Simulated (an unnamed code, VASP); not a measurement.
# MoS2 in two plane-wave programs, part 2 of 2

One calculation is typed for both programs; each brings its own data sets and cutoff. How far apart do they land?  The cell comes out of the VASP series on this material, whose earlier steps may have relaxed, scaled or displaced it; both programs get it as it stands.

VASP 6.6.1 and the unnamed code.

So far: Starting point; the unnamed code: band structure, HSE06.

**3. VASP: band structure, HSE06**

Level of this step: HSE06, no spin polarisation; plane waves and PAW (Mo_sv, S) (VASP).

The same cell, functional, mesh and smearing now go to VASP, with its own data sets and cutoff.

Lines of VASP's logs that name or quote its potential files are left out.

INCAR

```
SYSTEM = MoS2
PREC = Accurate
ENCUT = 400
EDIFF = 1E-06
NELM = 100
ISMEAR = 0
SIGMA = 0.02
LREAL = .FALSE.
ALGO = Normal
LHFCALC = .TRUE.
AEXX = 0.25
GGA = PE
HFSCREEN = 0.2
LASPH = .TRUE.
NBANDS = 19
PRECFOCK = Fast
LORBIT = 11
LWAVE = .FALSE.
LCHARG = .FALSE.
KPAR = 4
ISIF = 2
```

POSCAR

```
MoS2
1.0
    3.1841259980      0.0000000000      0.0000000000
   -1.5920629990      2.7575340030      0.0000000000
    0.0000000000      0.0000000000     17.3346000000
Mo S
1 2
Direct
    0.0000000000      0.0000000000      0.0000000000
    0.3333333330      0.6666666670      0.0890605251
    0.3333333330      0.6666666670      0.9109394749
```

KPOINTS

```
Automatic mesh
0
Gamma
6 6 2
0 0 0
```

KPOINTS_OPT

```
Line mode
8
Line-mode
Reciprocal
  0.00000000   0.00000000   0.00000000 GAMMA
  0.50000000   0.00000000   0.00000000 M

  0.50000000   0.00000000   0.00000000 M
  0.33333333   0.33333333   0.00000000 K

  0.33333333   0.33333333   0.00000000 K
  0.00000000   0.00000000   0.00000000 GAMMA

  0.00000000   0.00000000   0.00000000 GAMMA
  0.00000000   0.00000000   0.50000000 A

  0.00000000   0.00000000   0.50000000 A
  0.50000000   0.00000000   0.50000000 L

  0.50000000   0.00000000   0.50000000 L
  0.33333333   0.33333333   0.50000000 H

  0.33333333   0.33333333   0.50000000 H
  0.00000000   0.00000000   0.50000000 A

  0.50000000   0.00000000   0.50000000 L
  0.50000000   0.00000000   0.00000000 M

  0.33333333   0.33333333   0.00000000 K
  0.33333333   0.33333333   0.50000000 H
```

PAW data sets: Mo_sv and S (PBE family, release 64).

Started as:

```console
$ mpirun -np 4 vasp_std
```

Numbers of over 12 decimals in the logs are rounded to 6 here.

The program printed:

```text
[banner, memory and clock lines left out]
running    4 mpi-ranks, on    1 nodes
 distrk:  each k-point on    1 cores,    4 groups
 distr:  one band on    1 cores,    1 groups

 POSCAR found type information on POSCAR MoS
 POSCAR found :  2 types and       3 ions
 LDA part: xc-table for (Slater+PW92), standard interpolation
 found WAVECAR, reading the header
 POSCAR, INCAR and KPOINTS ok, starting setup
 FFT: planning ... GRIDC
 FFT: planning ... GRID_SOFT
 FFT: planning ... GRID
 reading WAVECAR
 the WAVECAR file was read successfully
 initial charge from wavefunction
 entering main loop
       N       E                     dE             d eps       ncg     rms          rms(c)
DAV:   1    -0.262644078244E+02   -0.26264E+02   -0.67926E-01   620   0.561E+00    0.272E+00
DAV:   2    -0.262394682665E+02    0.24940E-01   -0.14287E-01   568   0.297E+00    0.143E+00
DAV:   3    -0.262427863254E+02   -0.33181E-02   -0.83757E-03   610   0.596E-01    0.696E-01
DAV:   4    -0.262411680771E+02    0.16182E-02   -0.68154E-03   547   0.474E-01    0.339E-01
DAV:   5    -0.262412957853E+02   -0.12771E-03   -0.98863E-04   586   0.215E-01    0.183E-01
DAV:   6    -0.262412533968E+02    0.42389E-04   -0.39177E-04   590   0.128E-01    0.107E-01
DAV:   7    -0.262412665718E+02   -0.13175E-04   -0.21647E-05   595   0.408E-02    0.538E-02
DAV:   8    -0.262412729934E+02   -0.64216E-05   -0.16753E-05   633   0.263E-02    0.263E-02
DAV:   9    -0.262412781509E+02   -0.51575E-05   -0.18076E-06   513   0.998E-03    0.166E-02
DAV:  10    -0.262412825073E+02   -0.43564E-05   -0.87359E-07   484   0.566E-03    0.971E-03
DAV:  11    -0.262412856757E+02   -0.31683E-05   -0.19735E-07   385   0.371E-03    0.529E-03
DAV:  12    -0.262412884145E+02   -0.27388E-05   -0.12665E-07   446   0.215E-03    0.305E-03
DAV:  13    -0.262412901817E+02   -0.17673E-05   -0.56201E-08   372   0.131E-03    0.201E-03
DAV:  14    -0.262412918751E+02   -0.16934E-05   -0.53120E-08   398   0.102E-03    0.140E-03
DAV:  15    -0.262412929948E+02   -0.11197E-05   -0.29454E-08   350   0.729E-04    0.105E-03
DAV:  16    -0.262412939849E+02   -0.99011E-06   -0.31363E-08   379   0.593E-04
   1 F= -.26241294E+02 E0= -.26241294E+02  d E =-.249719E-27
 Start KPOINTS_OPT (optional k-point list driver)
k-point batch [1-14\72]
       N       E                     dE             ncg
DAV:   1    -0.441897409434E+04   -0.12859E+05      692
DAV:   2    -0.689764125922E+04   -0.24787E+04      706
DAV:   3    -0.707657585467E+04   -0.17893E+03      708
DAV:   4    -0.708173977010E+04   -0.51639E+01      673
DAV:   5    -0.708181370246E+04   -0.73932E-01      707
DAV:   6    -0.708181514566E+04   -0.14432E-02      742
DAV:   7    -0.708181518497E+04   -0.39307E-04      721
DAV:   8    -0.708181518645E+04   -0.14848E-05      638
DAV:   9    -0.708181518656E+04   -0.10675E-06      470
[...]
k-point batch [71-72\72]
       N       E                     dE             ncg
DAV:   1     0.100892862766E+05   -0.26145E+04      108
DAV:   2     0.978654782297E+04   -0.30274E+03      104
DAV:   3     0.976760638130E+04   -0.18941E+02      101
DAV:   4     0.976703747839E+04   -0.56890E+00       98
DAV:   5     0.976703133147E+04   -0.61469E-02       98
DAV:   6     0.976703120889E+04   -0.12259E-03       98
DAV:   7     0.976703120502E+04   -0.38671E-05       98
DAV:   8     0.976703120489E+04   -0.12667E-06       58
```

From OUTCAR (step 3):

```text
ion  position               nearest neighbor table
   1  0.000  0.000  0.000-   2 2.40   3 2.40   2 2.40   3 2.40   2 2.40   3 2.40
   2  0.333  0.667  0.089-   1 2.40   1 2.40   1 2.40
   3  0.333  0.667  0.911-   1 2.40   1 2.40   1 2.40

  LATTYP: Found a hexagonal cell.
 ALAT       =     3.1841259980
 C/A-ratio  =     5.4440684856

 Subroutine GETGRP returns: Found 12 space group operations
 (whereof 12 operations were pure point group operations)

The static configuration has the point symmetry D_3h.

 Found     14 irreducible k-points:

   k-points           NKPTS =     14   k-points in BZ     NKDIM =     72   number of bands    NBANDS=     19

   dimension x,y,z NGX =    24 NGY =   24 NGZ =  120
   dimension x,y,z NGXF=    48 NGYF=   48 NGZF=  240

   ENCUT  =  400.0 eV  29.40 Ry    5.42 a.u.   5.19  5.19 28.27*2*pi/ulx,y,z

   NELECT =      26.0000    total number of electrons

 k-points in reciprocal lattice and weights: Automatic mesh
   0.00000000  0.00000000  0.00000000       0.014
   0.16666667  0.00000000  0.00000000       0.083
   0.33333333  0.00000000  0.00000000       0.083
   0.50000000 -0.00000000  0.00000000       0.042
   0.16666667  0.16666667  0.00000000       0.083
   0.33333333  0.16666667  0.00000000       0.167
   0.33333333  0.33333333  0.00000000       0.028
   0.00000000  0.00000000  0.50000000       0.014
   0.16666667  0.00000000  0.50000000       0.083
[...]
0.33333333  0.16666667  0.50000000       0.167
   0.33333333  0.33333333  0.50000000       0.028

  exchange ACFDT corr.  =         0.00000000  see jH, gK, PRB 81, 115126

 average (electrostatic) potential at core
       1 -77.8777       2 -89.2244       3 -89.2244

 E-fermi :  -1.6956

 k-point     1 :       0.0000    0.0000    0.0000
  band No.  band energies     occupation
    ...
      9      -5.0067      2.00000
     10      -3.9114      2.00000
     11      -3.6495      2.00000
     12      -3.6495      2.00000
     13      -1.8446      2.00000
     14       1.6554      0.00000
     15       1.6554      0.00000
     16       1.9498      0.00000
     17       1.9498      0.00000
     18       4.1526      0.00000
    ...

 k-point     2 :       0.1667    0.0000    0.0000
  band No.  band energies     occupation
    ...
      9      -5.2032      2.00000
     10      -4.5454      2.00000
     11      -4.2683      2.00000
     12      -3.1800      2.00000
     13      -2.2085      2.00000
     14       1.1797      0.00000
     15       1.4871      0.00000
     16       1.5015      0.00000
     17       2.3405      0.00000
     18       4.7479      0.00000
    ...

 k-point     3 :       0.3333    0.0000    0.0000
  band No.  band energies     occupation
    ...
      9      -6.3939      2.00000
     10      -5.1780      2.00000
     11      -3.7722      2.00000
     12      -3.5860      2.00000
     13      -3.0016      2.00000
     14       1.0154      0.00000
     15       1.1880      0.00000
     16       2.4087      0.00000
     17       3.2096      0.00000
     18       6.0503      0.00000
    ...

  Total       -1.3618989     -1.3618989     -0.6513075      0.0000000     -0.0000000      0.0000000
  in kB      -14.3360832    -14.3360832     -6.8560140      0.0000000     -0.0000000      0.0000000
  external PRESSURE =     -11.8427268 kB  Pullay stress =       0.0000000 kB

  energy-cutoff  :      400.00
  volume of cell :      152.20
      direct lattice vectors                 reciprocal lattice vectors
     3.184125998  0.000000000  0.000000000     0.314057924  0.181321427  0.000000000
    -1.592062999  2.757534003  0.000000000     0.000000000  0.362642854  0.000000000
     0.000000000  0.000000000 17.334600000     0.000000000  0.000000000  0.057688092

 POSITION                                       TOTAL-FORCE (eV/Angst)
 -----------------------------------------------------------------------------------
      0.00000      0.00000      0.00000        -0.000000      0.000000      0.000000
     -0.00000      1.83836      1.54383         0.000000     -0.000000     -0.170834
     -0.00000      1.83836     15.79077         0.000000     -0.000000      0.170834
 -----------------------------------------------------------------------------------
    total drift:                                0.000000     -0.000000      0.000002

  FREE ENERGIE OF THE ION-ELECTRON SYSTEM (eV)
  ---------------------------------------------------
  free  energy   TOTEN  =       -26.2412939849 eV

  energy  without entropy=      -26.2412939849  energy(sigma->0) =      -26.24129398

 total charge
# of ion       s       p       d       tot
------------------------------------------
    1        2.293   6.233   3.892  12.418
    2        1.357   2.353   0.000   3.710
    3        1.357   2.353   0.000   3.710
--------------------------------------------------
tot          5.008  10.939   3.892  19.838

[... 3 further parts left out ...]
```

The k-mesh is coarse for exact exchange; levels may shift by about 0.1 eV on a finer one.

**4. Differences**

Known differences besides the PAW data sets themselves: exact exchange at q = 0 is treated differently, which shows on coarse meshes; VASP keeps PBE cores, the unnamed code makes them for the functional; the cutoff is 420 eV in the unnamed code and 400 eV in VASP; VASP takes a coarser grid for exact exchange (PRECFOCK = Fast). Total energies have different zeros and are not compared.

Compared:

```
                     quantity  unnamed  VASP  difference
               pressure (GPa)   -1.01  -1.18       +0.17
gap over the path points (eV)   2.059  2.075      -0.015
```

Forces (eV/Å; atoms numbered as in POSCAR):

| atom | unnamed code x, y, z | VASP x, y, z |
| --- | --- | --- |
| Mo1 | 0.000, 0.000, 0.000 | 0.000, 0.000, 0.000 |
| S2 | 0.000, 0.000, -0.143 | 0.000, 0.000, -0.171 |
| S3 | 0.000, 0.000, 0.143 | 0.000, 0.000, 0.171 |

Levels at points of the path, from each program's valence-band top (eV; 4 filled, then empty):

```
k (reciprocal lattice)                                 unnamed                                    VASP
     0.000 0.000 0.000   -2.07 -1.82 -1.82 0.00 3.50 3.50 3.79   -2.07 -1.80 -1.80 0.00 3.50 3.50 3.79
     0.429 0.000 0.000  -3.64 -2.15 -1.38 -0.95 2.84 3.33 4.67  -3.63 -2.16 -1.37 -0.95 2.85 3.34 4.70
     0.405 0.190 0.000  -3.59 -3.08 -2.26 -0.38 2.56 3.90 4.28  -3.58 -3.08 -2.27 -0.37 2.57 3.92 4.28
     0.333 0.333 0.000  -4.18 -3.31 -2.54 -0.05 2.06 3.94 4.39  -4.19 -3.31 -2.55 -0.04 2.07 3.94 4.40
     0.190 0.190 0.000  -3.81 -2.56 -1.45 -1.00 2.63 3.19 3.62  -3.80 -2.55 -1.46 -0.99 2.64 3.20 3.63
     0.000 0.000 0.071   -2.07 -1.82 -1.82 0.00 3.50 3.50 3.79   -2.07 -1.80 -1.80 0.00 3.50 3.50 3.79
     0.000 0.000 0.500   -2.07 -1.82 -1.82 0.00 3.50 3.50 3.79   -2.07 -1.80 -1.80 0.00 3.50 3.50 3.79
     0.429 0.000 0.500  -3.64 -2.15 -1.38 -0.95 2.84 3.33 4.67  -3.63 -2.16 -1.37 -0.95 2.85 3.34 4.70
     0.381 0.238 0.500  -3.63 -3.48 -2.36 -0.25 2.34 4.08 4.13  -3.63 -3.48 -2.37 -0.24 2.35 4.08 4.14
     0.190 0.190 0.500  -3.81 -2.56 -1.45 -1.00 2.63 3.19 3.62  -3.80 -2.55 -1.46 -0.99 2.64 3.20 3.63
```

The forces differ by 13 meV/Å r.m.s., which is 16.0 % of the r.m.s. force of 0.08 eV/Å (both taken over all components). Among the levels compared (up to four filled and three empty ones at each point), filled levels agree within 14 meV and empty ones within 22 meV.

**5. Further runs**

The difference is large enough to ask for its cause, so further runs change the set-up of one program at a time, as the table lists.

```csv
run,r.m.s. force difference (meV/Å)
as above,13
"cores kept as stored, as VASP does",7.7
The unnamed code's larger PAW set (cutoff 640 eV),12
```

Wall times of the further runs, in the table's order: the unnamed code 91 s and the unnamed code 7 min, on 4 threads of Arm Neoverse V1, shared host.

**6. Summary of results**

```json
{"r.m.s. force difference (band structure, HSE06)": "13 meV/Å"}
```

The r.m.s. force difference is 13 meV/Å (band structure, HSE06), beyond the 12 meV/Å picked in this series as the mark of a large difference. For band structure, HSE06: cores kept as stored, as VASP does cuts the r.m.s. force difference from 13 to 7.7 meV/Å; whether that points to the cause isn't shown, since only the unnamed code's side was varied. 1 further run on this material is not shown. Differences of this kind measure data sets and numerical settings, not the functional's error against experiment.

[Lines on the potential files, build, host, timing and source positions are cut from VASP's logs without a mark.]

[Logs are printed without paths, hosts, clocks, repeated set-up lines and the standing remarks that a program may print on its own settings, such as how far it seeks lower states.]

[Hosts, paths, dates, database ids (printed as entryN), source tags and the programs' standing remarks are cut or masked in the printed files.]
